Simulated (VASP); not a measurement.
# ZrZn (Pm-3m) in VASP: further runs, part 2 of 3

VASP 6.6.1. Earlier steps stand in the parts before.

## 4. Electric field gradients, PBEsol (18.75 Å³/atom)

This run uses another cell than the first one, of 18.75 Å³/atom.

INCAR

```
SYSTEM = ZrZn
PREC = Accurate
ENCUT = 520
EDIFF = 1E-8
ISMEAR = -1
SIGMA = 0.08
LREAL = .FALSE.
LASPH = .TRUE.
NELM = 80
ALGO = Normal
ISIF = 2
LWAVE = .FALSE.
LCHARG = .FALSE.
GGA = PS
LEFG = .TRUE.
NBANDS = 19
```

KPOINTS

```
regular mesh
0
G
  10 10 10
  0 0 0
```

POSCAR

```
ZrZn
1.0
    3.3470831379      0.0000000000      0.0000000000
    0.0000000000      3.3470831379      0.0000000000
    0.0000000000      0.0000000000      3.3470831379
Zr Zn
1 1
Direct
    0.5000000000      0.5000000000      0.5000000000
    0.0000000000      0.0000000000      0.0000000000
```

Potentials or basis: VASP PAW PBE potentials, release 64 (Zr_sv, Zn).

Run with:

```
> cat potpaw_PBE.64/Zr_sv/POTCAR potpaw_PBE.64/Zn/POTCAR > POTCAR
> mpirun -np 1 vasp_std > vasp.out
```

OUTCAR:

```text
SYSTEM = ZrZn
   PREC = Accurate
   ENCUT = 520
   EDIFF = 1E-8
   ISMEAR = -1
   LREAL = .FALSE.
   LASPH = .TRUE.
   NELM = 80
   ISIF = 2
   GGA = PS

 ion  position               nearest neighbor table
   1  0.500  0.500  0.500-   2 2.90   2 2.90   2 2.90   2 2.90   2 2.90   2 2.90   2 2.90   2 2.90

   2  0.000  0.000  0.000-   1 2.90   1 2.90   1 2.90   1 2.90   1 2.90   1 2.90   1 2.90   1 2.90

  LATTYP: Found a simple cubic cell.
 ALAT       =     3.3470831379

  Lattice vectors:

 A1 = (   3.3470831379,   0.0000000000,   0.0000000000)
 A2 = (   0.0000000000,   3.3470831379,   0.0000000000)
 A3 = (   0.0000000000,   0.0000000000,   3.3470831379)

Analysis of symmetry for initial positions (statically):
=====================================================================
 Subroutine PRICEL returns:
 Original cell was already a primitive cell.

 Routine SETGRP: Setting up the symmetry group for a
 simple cubic supercell.

 Subroutine GETGRP returns: Found 48 space group operations
[... 717 lines left out ...]
     3.347083138  0.000000000  0.000000000     0.298767601  0.000000000  0.000000000
     0.000000000  3.347083138  0.000000000     0.000000000  0.298767601  0.000000000
     0.000000000  0.000000000  3.347083138     0.000000000  0.000000000  0.298767601

 POSITION                                       TOTAL-FORCE (eV/Angst)
 -----------------------------------------------------------------------------------
      1.67354      1.67354      1.67354         0.000000      0.000000      0.000000
      0.00000      0.00000      0.00000         0.000000      0.000000      0.000000
 -----------------------------------------------------------------------------------
    total drift:                               -0.000000      0.000000      0.000000

  FREE ENERGIE OF THE ION-ELECTRON SYSTEM (eV)
  ---------------------------------------------------
  free  energy   TOTEN  =       -11.2433893600 eV

  energy  without entropy=      -11.2288143410  energy(sigma->0) =      -11.23610185

 Electric field gradients (V/A^2)
---------------------------------------------------------------------
 ion       V_xx      V_yy      V_zz      V_xy      V_xz      V_yz
---------------------------------------------------------------------
   1       0.000    -0.000    -0.000     0.000     0.000    -0.000
   2       0.000     0.000     0.000    -0.000    -0.000    -0.000
---------------------------------------------------------------------

 Electric field gradients after diagonalization (V/A^2)
 (convention: |V_zz| > |V_xx| > |V_yy|)
----------------------------------------------------------------------
 ion       V_xx      V_yy      V_zz     asymmetry (V_yy - V_xx)/ V_zz
----------------------------------------------------------------------
   1       0.000    -0.000    -0.000       0.033
   2       0.000     0.000     0.000      -0.563
----------------------------------------------------------------------

           NMR quadrupolar parameters

 Cq : quadrupolar parameter    Cq=e*Q*V_zz/h
 eta: asymmetry parameters     (V_yy - V_xx)/ V_zz
 Q  : nuclear electric quadrupole moment in mb (millibarn)
----------------------------------------------------------------------
 ion       Cq(MHz)       eta       Q (mb)
----------------------------------------------------------------------
   1      -0.000       0.033       1.000
   2       0.000      -0.563       1.000
----------------------------------------------------------------------
```

Wall time 24 s (1 thread of Intel Xeon 8481C, shared host); peak memory 0.18 GiB.

What came out:

- Free energy: -11.2434 eV
- Pressure: -5.0 GPa
- Band gap on the k mesh: zero (bands 12 and 13 overlap by 0.32 eV)
- Largest electric field gradient by atom: under 0.05 V/Å² on every atom

Levels at points of the mesh, in eV from the Fermi level:
```csv
k point,band 10,band 11,band 12,band 13,band 14,band 15
"(0.00, 0.00, 0.00)",-6.93,-0.88,-0.88,3.40,3.40,3.40
"(0.50, 0.00, 0.00)",-4.25,-4.05,-0.59,0.69,0.69,3.46
"(0.50, 0.50, 0.00)",-4.34,-0.43,-0.29,-0.29,2.02,2.02
"(0.50, 0.50, 0.50)",-2.67,-2.67,-2.67,0.33,4.85,4.85
```

Caveat: the cell stands under tension; the PAW data sets were made with another functional, which shifts forces and pressure a little.

## 5. Electric field gradients, PBEsol (19.31 Å³/atom)

This run uses another cell than the first one, of 19.31 Å³/atom.

Changes to INCAR since step 4:

```diff
@@ -8,3 +8,3 @@
 LASPH = .TRUE.
-NELM = 80
+NELM = 60
 ALGO = Normal
```

KPOINTS

```
Automatic mesh
0
G
  10 10 10
  0 0 0
```

POSCAR

```
ZrZn
1.0
    3.3798997711      0.0000000000      0.0000000000
    0.0000000000      3.3798997711      0.0000000000
    0.0000000000      0.0000000000      3.3798997711
Zr Zn
1 1
Direct
    0.5000000000      0.5000000000      0.5000000000
    0.0000000000      0.0000000000      0.0000000000
```

Potentials or basis: VASP PAW PBE potentials, release 64 (Zr_sv, Zn).

Run with:

```
> cat potpaw_PBE.64/Zr_sv/POTCAR potpaw_PBE.64/Zn/POTCAR > POTCAR
> mpirun -np 1 vasp_std > vasp.out
```

OUTCAR:

```text
SYSTEM = ZrZn
   PREC = Accurate
   ENCUT = 520
   EDIFF = 1E-8
   ISMEAR = -1
   LREAL = .FALSE.
   LASPH = .TRUE.
   NELM = 60
   ISIF = 2
   GGA = PS

 ion  position               nearest neighbor table
   1  0.500  0.500  0.500-   2 2.93   2 2.93   2 2.93   2 2.93   2 2.93   2 2.93   2 2.93   2 2.93

   2  0.000  0.000  0.000-   1 2.93   1 2.93   1 2.93   1 2.93   1 2.93   1 2.93   1 2.93   1 2.93

  LATTYP: Found a simple cubic cell.
 ALAT       =     3.3798997711

  Lattice vectors:

 A1 = (   3.3798997711,   0.0000000000,   0.0000000000)
[... 742 lines left out ...]
  free  energy   TOTEN  =       -11.1994706170 eV

  energy  without entropy=      -11.1841353911  energy(sigma->0) =      -11.19180300

 Electric field gradients (V/A^2)
---------------------------------------------------------------------
 ion       V_xx      V_yy      V_zz      V_xy      V_xz      V_yz
---------------------------------------------------------------------
   1       0.000     0.000    -0.000     0.000    -0.000     0.000
   2      -0.000    -0.000     0.000    -0.000    -0.000    -0.000
---------------------------------------------------------------------

 Electric field gradients after diagonalization (V/A^2)
 (convention: |V_zz| > |V_xx| > |V_yy|)
----------------------------------------------------------------------
 ion       V_xx      V_yy      V_zz     asymmetry (V_yy - V_xx)/ V_zz
----------------------------------------------------------------------
   1       0.000     0.000    -0.000       0.617
   2      -0.000    -0.000     0.000       0.309
----------------------------------------------------------------------

           NMR quadrupolar parameters

 Cq : quadrupolar parameter    Cq=e*Q*V_zz/h
 eta: asymmetry parameters     (V_yy - V_xx)/ V_zz
 Q  : nuclear electric quadrupole moment in mb (millibarn)
----------------------------------------------------------------------
 ion       Cq(MHz)       eta       Q (mb)
----------------------------------------------------------------------
   1      -0.000       0.617       1.000
   2       0.000       0.309       1.000
----------------------------------------------------------------------
```

stdout:

```text
POSCAR found type information on POSCAR ZrZn
 POSCAR found :  2 types and       2 ions
 scaLAPACK will be used
 -----------------------------------------------------------------------------
|                                                                             |
|                                                                             |
|     You enforced a specific xc type in the INCAR file but a different       |
|     I HOPE YOU KNOW WHAT YOU ARE DOING!                                     |
|                                                                             |
 -----------------------------------------------------------------------------

 LDA part: xc-table for (Slater+PW92), standard interpolation
 POSCAR, INCAR and KPOINTS ok, starting setup
 FFT: planning ... GRIDC
 FFT: planning ... GRID_SOFT
 FFT: planning ... GRID
 WAVECAR not read
 entering main loop
ion   1

ion   2
```

Wall time 23 s (1 thread of Intel Xeon 8481C, shared host); peak memory 0.18 GiB.

Results:

```yaml
Free_energy: -11.1995 eV
Pressure: -7.6 GPa
Band_gap_on_the_k_mesh: zero (bands 12 and 13 overlap by 0.33 eV)
Largest_electric_field_gradient_by_atom: under 0.05 V/Å² on every atom
```

Caveat: the cell stands under tension; the PAW data sets were made with another functional, which shifts forces and pressure a little.

## 6. Electric field gradients, PBEsol (19.68 Å³/atom)

This run uses another cell than the first one, of 19.68 Å³/atom.

Changes to INCAR since step 5:

```diff
@@ -8,3 +8,3 @@
 LASPH = .TRUE.
-NELM = 60
+NELM = 80
 ALGO = Normal
```

KPOINTS

```
regular mesh
0
G
  10 10 10
  0 0 0
```

POSCAR

```
ZrZn
1.0
    3.4014283756      0.0000000000      0.0000000000
    0.0000000000      3.4014283756      0.0000000000
    0.0000000000      0.0000000000      3.4014283756
Zr Zn
1 1
Direct
    0.5000000000      0.5000000000      0.5000000000
    0.0000000000      0.0000000000      0.0000000000
```

Potentials or basis: VASP PAW PBE potentials, release 64 (Zr_sv, Zn).

Run with:

```
> cat potpaw_PBE.64/Zr_sv/POTCAR potpaw_PBE.64/Zn/POTCAR > POTCAR
> mpirun -np 1 vasp_std > vasp.out
```

OUTCAR:

```text
SYSTEM = ZrZn
   PREC = Accurate
   ENCUT = 520
   EDIFF = 1E-8
   ISMEAR = -1
   LREAL = .FALSE.
   LASPH = .TRUE.
   NELM = 80
   ISIF = 2
   GGA = PS

 ion  position               nearest neighbor table
   1  0.500  0.500  0.500-   2 2.95   2 2.95   2 2.95   2 2.95   2 2.95   2 2.95   2 2.95   2 2.95

   2  0.000  0.000  0.000-   1 2.95   1 2.95   1 2.95   1 2.95   1 2.95   1 2.95   1 2.95   1 2.95

  LATTYP: Found a simple cubic cell.
 ALAT       =     3.4014283756

  Lattice vectors:

 A1 = (   3.4014283756,   0.0000000000,   0.0000000000)
[... 742 lines left out ...]
  free  energy   TOTEN  =       -11.1606745840 eV

  energy  without entropy=      -11.1447711961  energy(sigma->0) =      -11.15272289

 Electric field gradients (V/A^2)
---------------------------------------------------------------------
 ion       V_xx      V_yy      V_zz      V_xy      V_xz      V_yz
---------------------------------------------------------------------
   1      -0.000    -0.000     0.000     0.000     0.000     0.000
   2      -0.000    -0.000    -0.000    -0.000     0.000    -0.000
---------------------------------------------------------------------

 Electric field gradients after diagonalization (V/A^2)
 (convention: |V_zz| > |V_xx| > |V_yy|)
----------------------------------------------------------------------
 ion       V_xx      V_yy      V_zz     asymmetry (V_yy - V_xx)/ V_zz
----------------------------------------------------------------------
   1      -0.000    -0.000     0.000       0.130
   2      -0.000    -0.000    -0.000      -0.353
----------------------------------------------------------------------

           NMR quadrupolar parameters

 Cq : quadrupolar parameter    Cq=e*Q*V_zz/h
 eta: asymmetry parameters     (V_yy - V_xx)/ V_zz
 Q  : nuclear electric quadrupole moment in mb (millibarn)
----------------------------------------------------------------------
 ion       Cq(MHz)       eta       Q (mb)
----------------------------------------------------------------------
   1       0.000       0.130       1.000
   2      -0.000      -0.353       1.000
----------------------------------------------------------------------
```

OSZICAR:

```text
N       E                     dE             d eps       ncg     rms          rms(c)
DAV:   1     0.186222356961E+03    0.18622E+03   -0.12745E+04  2152   0.159E+03
DAV:   2     0.176738930225E+01   -0.18445E+03   -0.17956E+03  2232   0.363E+02
DAV:   3    -0.113102376105E+02   -0.13078E+02   -0.12939E+02  3259   0.916E+01
DAV:   4    -0.119152695672E+02   -0.60503E+00   -0.59765E+00  2799   0.126E+01
DAV:   5    -0.119283497725E+02   -0.13080E-01   -0.13079E-01  2668   0.181E+00    0.101E+01
DAV:   6    -0.112410425756E+02    0.68731E+00   -0.16557E+00  2656   0.175E+01    0.396E+00
DAV:   7    -0.111686223108E+02    0.72420E-01   -0.33577E-01  2735   0.472E+00    0.998E-01
DAV:   8    -0.111625329009E+02    0.60894E-02   -0.30777E-02  2536   0.225E+00    0.690E-01
DAV:   9    -0.111607682006E+02    0.17647E-02   -0.78235E-03  2447   0.923E-01    0.653E-02
DAV:  10    -0.111606668103E+02    0.10139E-03   -0.52511E-04  2640   0.188E-01    0.424E-02
DAV:  11    -0.111606742592E+02   -0.74489E-05   -0.26684E-05  3064   0.548E-02    0.966E-03
DAV:  12    -0.111606745766E+02   -0.31739E-06   -0.18075E-06  2619   0.162E-02    0.150E-03
DAV:  13    -0.111606745896E+02   -0.12974E-07   -0.63561E-08  3053   0.246E-03    0.493E-04
DAV:  14    -0.111606745840E+02    0.55707E-08   -0.22911E-08  2288   0.105E-03
   1 F= -.11160675E+02 E0= -.11152723E+02  d E =-.159034E-01
```

Run time: 23 s. Hardware: 1 thread of Intel Xeon 8481C, shared host; peak memory 0.19 GiB.

Results:

| Item | Value |
| --- | --- |
| Free energy | -11.1607 eV |
| Pressure | -9.2 GPa |
| Band gap on the k mesh | zero (bands 12 and 13 overlap by 0.33 eV) |
| Largest electric field gradient by atom | under 0.05 V/Å² on every atom |

Caveat: the cell stands under tension; the PAW data sets were made with another functional, which shifts forces and pressure a little.

[end of part 2 of 3]
